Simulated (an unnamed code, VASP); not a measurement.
# LaCoPO: VASP beside the unnamed code, part 2 of 2

Wanted: the spread between two codes on one cell, functional and k mesh. The cell is taken from a series of runs on this material, whose earlier steps may have relaxed, scaled, displaced or heated it; both programs get it as it stands.

VASP 6.6.1 and the unnamed code.

So far: Set-up; the unnamed code: relaxation of cell and atoms, PBE.

### Step 3. VASP: relaxation of cell and atoms, PBE

Level of this step: PBE, spin-polarised from a ferromagnetic start; plane waves and PAW (La, Co, P, O) (VASP).

The same cell, functional, mesh and smearing now go to VASP, with its own data sets.

Lines of VASP's logs that name or quote its potential files are left out.

INCAR reads:

```
SYSTEM = LaCoPO
PREC = Accurate
ENCUT = 600
EDIFF = 1E-07
NELM = 200
ISMEAR = 0
SIGMA = 0.1
LREAL = .FALSE.
ALGO = Normal
GGA = PE
NBANDS = 44
ISPIN = 2
MAGMOM = -0 -0 0.54 0.54 -0 -0 -0 -0
LASPH = .TRUE.
LMAXMIX = 6
AMIX = 0.2
BMIX = 1E-04
AMIX_MAG = 0.8
BMIX_MAG = 1E-04
LORBIT = 11
LWAVE = .FALSE.
LCHARG = .FALSE.
ISIF = 3
IBRION = 2
NSW = 80
EDIFFG = -0.005
GGA_COMPAT = .FALSE.
NELMIN = 4
KPAR = 2
```

POSCAR reads:

```
LaCoPO
1.0
    3.9912560000      0.0000000000      0.0000000000
    0.0000000000      3.9912560000      0.0000000000
    0.0000000000      0.0000000000      8.2649260000
La Co P O
2 2 2 2
Direct
    0.0000000000      0.5000000000      0.8468679574
    0.5000000000      1.0000000000      0.1531320426
    0.5000000000      0.5000000000      0.5000000000
    0.0000000000      1.0000000000      0.5000000000
    0.5000000000      1.0000000000      0.6183689969
    0.0000000000      0.5000000000      0.3816310031
    0.0000000000      1.0000000000      0.0000000000
    0.5000000000      0.5000000000      0.0000000000
```

KPOINTS reads:

```
Automatic mesh
0
Gamma
8 8 4
0 0 0
```

Potentials, in the order of the species: La, Co, P and O (PBE family, release 64).

Run with:

```sh
$ mpirun -np 2 vasp_std
```

Numbers of over 12 decimals in the logs are rounded to 6 here.

Output:

```text
[banner, memory and clock lines left out]
running    2 mpi-ranks, on    1 nodes
 distrk:  each k-point on    1 cores,    2 groups
 distr:  one band on    1 cores,    1 groups

 POSCAR found type information on POSCAR LaCoP O
 POSCAR found :  4 types and       8 ions
 LDA part: xc-table for (Slater+PW92), standard interpolation
 POSCAR, INCAR and KPOINTS ok, starting setup
 FFT: planning ... GRIDC
 FFT: planning ... GRID_SOFT
 FFT: planning ... GRID
 WAVECAR not read
 entering main loop
       N       E                     dE             d eps       ncg     rms          rms(c)
DAV:   1     0.672735281634E+03    0.67274E+03   -0.25341E+04  8048   0.225E+03
DAV:   2     0.125579336437E+03   -0.54716E+03   -0.49603E+03  8936   0.397E+02
DAV:   3    -0.438342477184E+02   -0.16941E+03   -0.15903E+03 11352   0.210E+02
DAV:   4    -0.688890543733E+02   -0.25055E+02   -0.24041E+02 13680   0.869E+01
DAV:   5    -0.707970867981E+02   -0.19080E+01   -0.18659E+01 14652   0.245E+01    0.297E+01
DAV:   6    -0.752909512505E+02   -0.44939E+01   -0.24263E+02 13832   0.109E+02    0.418E+01
DAV:   7    -0.608675369136E+02    0.14423E+02   -0.79890E+01 13544   0.814E+01    0.117E+01
DAV:   8    -0.606339366396E+02    0.23360E+00   -0.19807E+01 14608   0.246E+01    0.795E+00
DAV:   9    -0.605264494693E+02    0.10749E+00   -0.40232E+00 14408   0.106E+01    0.554E+00
DAV:  10    -0.603970603112E+02    0.12939E+00   -0.82387E-01 14724   0.749E+00    0.314E+00
DAV:  11    -0.604020928169E+02   -0.50325E-02   -0.16365E-01 12832   0.274E+00    0.126E+00
DAV:  12    -0.604141491787E+02   -0.12056E-01   -0.28756E-02 14672   0.137E+00    0.853E-01
DAV:  13    -0.604223810043E+02   -0.82318E-02   -0.28756E-02 13160   0.134E+00    0.434E-01
DAV:  14    -0.604224453569E+02   -0.64353E-04   -0.91017E-03 13336   0.702E-01    0.236E-01
DAV:  15    -0.604223119503E+02    0.13341E-03   -0.26488E-03 14848   0.332E-01    0.155E-01
DAV:  16    -0.604222518085E+02    0.60142E-04   -0.51391E-04 14208   0.159E-01    0.877E-02
DAV:  17    -0.604222183335E+02    0.33475E-04   -0.26262E-04 14552   0.105E-01    0.387E-02
DAV:  18    -0.604222155554E+02    0.27781E-05   -0.63280E-05 14248   0.570E-02    0.158E-02
DAV:  19    -0.604222157661E+02   -0.21077E-06   -0.98371E-06 14520   0.225E-02    0.866E-03
DAV:  20    -0.604222157414E+02    0.24739E-07   -0.29697E-06 14552   0.131E-02    0.477E-03
DAV:  21    -0.604222156824E+02    0.58936E-07   -0.13483E-06 11984   0.103E-02    0.288E-03
DAV:  22    -0.604222157092E+02   -0.26781E-07   -0.24858E-07  8640   0.463E-03
   1 F= -.60422216E+02 E0= -.60415318E+02  d E =-.604222E+02  mag=     1.2470
[... from here on, the cycles between the ionic steps are left out ...]
   2 F= -.60462336E+02 E0= -.60455758E+02  d E =-.401205E-01  mag=     1.1978
   5 F= -.60480879E+02 E0= -.60474013E+02  d E =-.125860E-01  mag=     1.0828
   6 F= -.60482521E+02 E0= -.60475515E+02  d E =-.164173E-02  mag=     1.0677
   7 F= -.60482653E+02 E0= -.60475591E+02  d E =-.177379E-02  mag=     1.0621
   8 F= -.60482763E+02 E0= -.60475695E+02  d E =-.109966E-03  mag=     1.0618
   9 F= -.60482796E+02 E0= -.60475723E+02  d E =-.142839E-03  mag=     1.0616
  10 F= -.60482798E+02 E0= -.60475724E+02  d E =-.145323E-03  mag=     1.0615
  11 F= -.60482781E+02 E0= -.60475714E+02  d E =0.171449E-04  mag=     1.0624
 trial-energy change:    0.000017  1 .order    0.000013   -0.000045    0.000071
 step:   0.4207(harm=  0.4746)  dis= 0.00006  next Energy=   -60.482806 (dE=-0.748E-05)
 bond charge predicted
       N       E                     dE             d eps       ncg     rms          rms(c)
DAV:   1    -0.604830739794E+02   -0.29267E-03   -0.53685E-03 12276   0.614E-01    0.133E-01
DAV:   2    -0.604829677409E+02    0.10624E-03   -0.16207E-03 12840   0.492E-01    0.854E-02
DAV:   3    -0.604828401183E+02    0.12762E-03   -0.41028E-04 13840   0.279E-01    0.456E-02
DAV:   4    -0.604828134763E+02    0.26642E-04   -0.33601E-04 13648   0.102E-01    0.218E-02
DAV:   5    -0.604828051241E+02    0.83521E-05   -0.44381E-05 15436   0.647E-02    0.121E-02
DAV:   6    -0.604828068307E+02   -0.17066E-05   -0.82563E-05 14208   0.467E-02    0.135E-02
DAV:   7    -0.604828035500E+02    0.32807E-05   -0.19054E-05 14008   0.275E-02    0.699E-03
DAV:   8    -0.604828038641E+02   -0.31415E-06   -0.45566E-06 14084   0.106E-02    0.497E-03
DAV:   9    -0.604828051918E+02   -0.13276E-05   -0.16963E-06 14300   0.104E-02    0.229E-03
DAV:  10    -0.604828051083E+02    0.83461E-07   -0.43471E-07 10368   0.748E-03
  12 F= -.60482805E+02 E0= -.60475733E+02  d E =-.669490E-05  mag=     1.0619
 curvature:  -0.30 expect dE=-0.225E-06 dE for cont linesearch -0.152E-06
 trial: gam=-0.09933 g(F)=  0.150E-06 g(S)=  0.610E-06 ort = 0.484E-05 (trialstep = 0.107E+01)
 search vector abs. value=  0.248E-06
 reached required accuracy - stopping structural energy minimisation
```

Parts of OUTCAR (step 3):

```text
ion  position               nearest neighbor table
   1  0.000  0.500  0.847-   7 2.36   8 2.36   7 2.36   8 2.36
   2  0.500  0.000  0.153-   7 2.36   8 2.36   8 2.36   7 2.36
   3  0.500  0.500  0.500-   5 2.22   6 2.22   5 2.22   6 2.22   4 2.82   4 2.82   4 2.82   4 2.82

  LATTYP: Found a simple tetragonal cell.
 ALAT       =     3.9912560000
 C/A-ratio  =     2.0707581774

 Subroutine GETGRP returns: Found 16 space group operations
 (whereof  8 operations were pure point group operations)

The static configuration has the point symmetry D_2d.
 The point group associated with its full space group is D_4h.

 Found     45 irreducible k-points:

   k-points           NKPTS =     45   k-points in BZ     NKDIM =     45   number of bands    NBANDS=     44

   dimension x,y,z NGX =    32 NGY =   32 NGZ =   70
   dimension x,y,z NGXF=    64 NGYF=   64 NGZF=  140

   ENCUT  =  600.0 eV  44.10 Ry    6.64 a.u.   7.97  7.97 16.51*2*pi/ulx,y,z

   NELECT =      62.0000    total number of electrons

 k-points in reciprocal lattice and weights: Automatic mesh
   0.00000000  0.00000000  0.00000000       0.004
   0.12500000  0.00000000  0.00000000       0.016
   0.25000000  0.00000000  0.00000000       0.016
   0.37500000  0.00000000  0.00000000       0.016
   0.50000000  0.00000000  0.00000000       0.008
   0.12500000  0.12500000  0.00000000       0.016
   0.25000000  0.12500000  0.00000000       0.031
   0.37500000  0.12500000  0.00000000       0.031
   0.50000000  0.12500000  0.00000000       0.016
[...]
0.50000000  0.37500000  0.50000000       0.016
   0.50000000  0.50000000  0.50000000       0.004

 average (electrostatic) potential at core
       1 -94.6820       2 -94.6820       3 -80.1229       4 -80.1229       5 -80.3011
       6 -80.3011       7 -66.7808       8 -66.7808

 E-fermi :   8.4883

 spin component 1
 k-point     1 :       0.0000    0.0000    0.0000
  band No.  band energies     occupation
    ...
     27       7.0678      1.00000
     28       7.4277      1.00000
     29       7.6370      1.00000
     30       7.6370      1.00000
     31       7.6704      1.00000
     32       9.8260      0.00000
     33      10.1675      0.00000
     34      10.5638      0.00000
     35      10.5638      0.00000
     36      10.5780      0.00000
    ...

 k-point     2 :       0.1250    0.0000    0.0000
  band No.  band energies     occupation
    ...
     27       6.9873      1.00000
     28       7.2103      1.00000
     29       7.3889      1.00000
     30       7.6881      1.00000
     31       7.9042      1.00000
     32       9.8058      0.00000
     33       9.8236      0.00000
     34      10.4040      0.00000
     35      10.4285      0.00000
     36      10.9829      0.00000
    ...

 k-point     3 :       0.2500    0.0000    0.0000
  band No.  band energies     occupation
    ...
     27       6.7659      1.00000
     28       6.9055      1.00000
     29       7.1130      1.00000
     30       7.6651      1.00000
     31       8.3093      0.99434
     32       9.1750      0.00000
     33       9.6780      0.00000
     34      10.0798      0.00000
     35      10.6799      0.00000
     36      11.1419      0.00000
    ...

 k-point     4 :       0.3750    0.0000    0.0000
  band No.  band energies     occupation
    ...
     26       6.5180      1.00000
     27       6.5450      1.00000
     28       6.5520      1.00000
     29       7.0455      1.00000
     30       7.4416      1.00000
     31       8.7417      0.00017
     32       9.0434      0.00000
     33       9.4465      0.00000
     34       9.6355      0.00000
     35      10.8507      0.00000
    ...

 k-point     5 :       0.5000    0.0000    0.0000
  band No.  band energies     occupation
    ...
     26       6.1660      1.00000
     27       6.4344      1.00000
     28       6.4344      1.00000
     29       7.1698      1.00000
     30       7.1698      1.00000
     31       9.1816      0.00000
     32       9.1816      0.00000
     33       9.2287      0.00000
     34       9.2287      0.00000
     35      10.9925      0.00000
    ...

 k-point     6 :       0.1250    0.1250    0.0000
  band No.  band energies     occupation
    ...
     27       6.9270      1.00000
     28       7.1077      1.00000
     29       7.3042      1.00000
     30       7.6882      1.00000
     31       7.8399      1.00000
     32       9.6101      0.00000
     33       9.7553      0.00000
     34       9.9231      0.00000
     35      10.6557      0.00000
     36      11.2185      0.00000
    ...

  Total        0.0050856      0.0050856      0.0070268      0.0000000      0.0000000      0.0000000
  in kB        0.0618993      0.0618993      0.0855261      0.0000000      0.0000000      0.0000000
  external PRESSURE =       0.0697749 kB  Pullay stress =       0.0000000 kB

  energy-cutoff  :      600.00
  volume of cell :      131.63
      direct lattice vectors                 reciprocal lattice vectors
     3.950268305  0.000000000  0.000000000     0.253147362  0.000000000  0.000000000
     0.000000000  3.950268305  0.000000000     0.000000000  0.253147362  0.000000000
    -0.000000000  0.000000000  8.435553403     0.000000000  0.000000000  0.118545868

 POSITION                                       TOTAL-FORCE (eV/Angst)
 -----------------------------------------------------------------------------------
     -0.00000      1.97513      7.15648        -0.000000      0.000000      0.000893
      1.97513      0.00000      1.27907         0.000000     -0.000000     -0.000893
      1.97513      1.97513      4.21778        -0.000000      0.000000      0.000000
     -0.00000      0.00000      4.21778        -0.000000     -0.000000      0.000000
      1.97513      0.00000      5.27821        -0.000000     -0.000000      0.000871
     -0.00000      1.97513      3.15735         0.000000     -0.000000     -0.000871
     -0.00000      0.00000      0.00000        -0.000000     -0.000000      0.000000
      1.97513      1.97513      0.00000        -0.000000      0.000000      0.000000
 -----------------------------------------------------------------------------------
    total drift:                                0.000000      0.000000      0.000000

  FREE ENERGIE OF THE ION-ELECTRON SYSTEM (eV)
  ---------------------------------------------------
  free  energy   TOTEN  =       -60.4828051083 eV

  energy  without entropy=      -60.4686614530  energy(sigma->0) =      -60.47573328

 reached required accuracy - stopping structural energy minimisation

 total charge
# of ion       s       p       d       f       tot
--------------------------------------------------
    1        2.020   5.680   0.684   0.246   8.630
    2        2.020   5.680   0.684   0.246   8.630
    3        0.440   0.514   7.458   0.000   8.412
    4        0.440   0.514   7.458   0.000   8.412
    5        1.030   1.458   0.000   0.000   2.487
    6        1.030   1.458   0.000   0.000   2.487
    7        1.568   3.477   0.000   0.000   5.045
    8        1.568   3.477   0.000   0.000   5.045
--------------------------------------------------
tot         10.117  22.256  16.283   0.492  49.148

 magnetization (x)
# of ion       s       p       d       f       tot
--------------------------------------------------
    1       -0.000   0.000   0.000  -0.001  -0.000
    2       -0.000   0.000   0.000  -0.001  -0.000
    3        0.010   0.002   0.530   0.000   0.541
    4        0.010   0.002   0.530   0.000   0.541
    5        0.000   0.003   0.000   0.000   0.003
    6        0.000   0.003   0.000   0.000   0.003
    7       -0.000  -0.000   0.000   0.000  -0.000
    8       -0.000  -0.000   0.000   0.000  -0.000
--------------------------------------------------
tot          0.019   0.010   1.060  -0.001   1.088

[... 6 further parts left out ...]
```

CONTCAR:

```
LaCoPO
   1.00000000000000
     3.9502683045342084    0.0000000000000000    0.0000000000000000
     0.0000000000000000    3.9502683045342084    0.0000000000000000
    -0.0000000000000000    0.0000000000000000    8.4355534032617001
  La              Co              P               O
     2     2     2     2
Direct
     0.0000000000000000    0.5000000000000000    0.8483716500211638
     0.5000000000000000    0.0000000000000000    0.1516283499788363
     0.5000000000000000    0.5000000000000000    0.5000000000000000
     0.0000000000000000    0.0000000000000000    0.5000000000000000
     0.5000000000000000    0.0000000000000000    0.6257096133548176
     0.0000000000000000    0.5000000000000000    0.3742903866451825
     0.0000000000000000    0.0000000000000000    0.0000000000000000
     0.5000000000000000    0.5000000000000000    0.0000000000000000
```

### Step 4. Differences

Known differences besides the potentials themselves: VASP starts from the moments at which the unnamed code ended; the data sets hold 78 valence electrons in the unnamed code (on its default PAW (the set named soft_2) files) and 62 in VASP; the cutoff is 420 eV in the unnamed code and 600 eV in VASP; the unnamed code adds a Pulay correction to the stress that steers its cell, VASP none; site moments are counted in spheres of each program's own size. Total energies have different zeros and are not compared.

Compared:

```
                                         quantity  unnamed   VASP  difference
                                      volume (Å³)  131.97  131.63     +0.25 %
edge a after relaxation, in the typed setting (Å)   3.951   3.950     +0.03 %
edge c after relaxation, in the typed setting (Å)   8.451   8.436     +0.19 %
                                total moment (μB)    1.06    1.06        0.00
                               moment on Co4 (μB)    0.54    0.54        0.00
                               moment on Co3 (μB)    0.54    0.54        0.00
```

### Step 5. Outcome

* difference in volume (relaxation of cell and atoms, PBE): 0.25 %

The difference in volume is 0.25 % (relaxation of cell and atoms, PBE), within the 1.2 % picked in this series as the mark of a large difference, as far as the stopping tolerances let one tell. The data sets hold unlike numbers of valence electrons (78 in the unnamed code and 62 in VASP), so part of the differences may come from the potentials. 1 further pair of this series is not shown here. How closely two codes agree says nothing of how well the functional describes the real material.

[Lines on the potential files, build, host, timing and source positions are cut from VASP's logs without a mark.]

[Logs are printed without paths, hosts, clocks, repeated set-up lines and the standing remarks that a program may print on its own settings, such as how far it seeks lower states.]

[Hosts, paths, dates, database ids (printed as entryN), source tags and the programs' standing remarks are cut or masked in the printed files.]

[VASP runs that did not converge can be left out without a line of their own.]
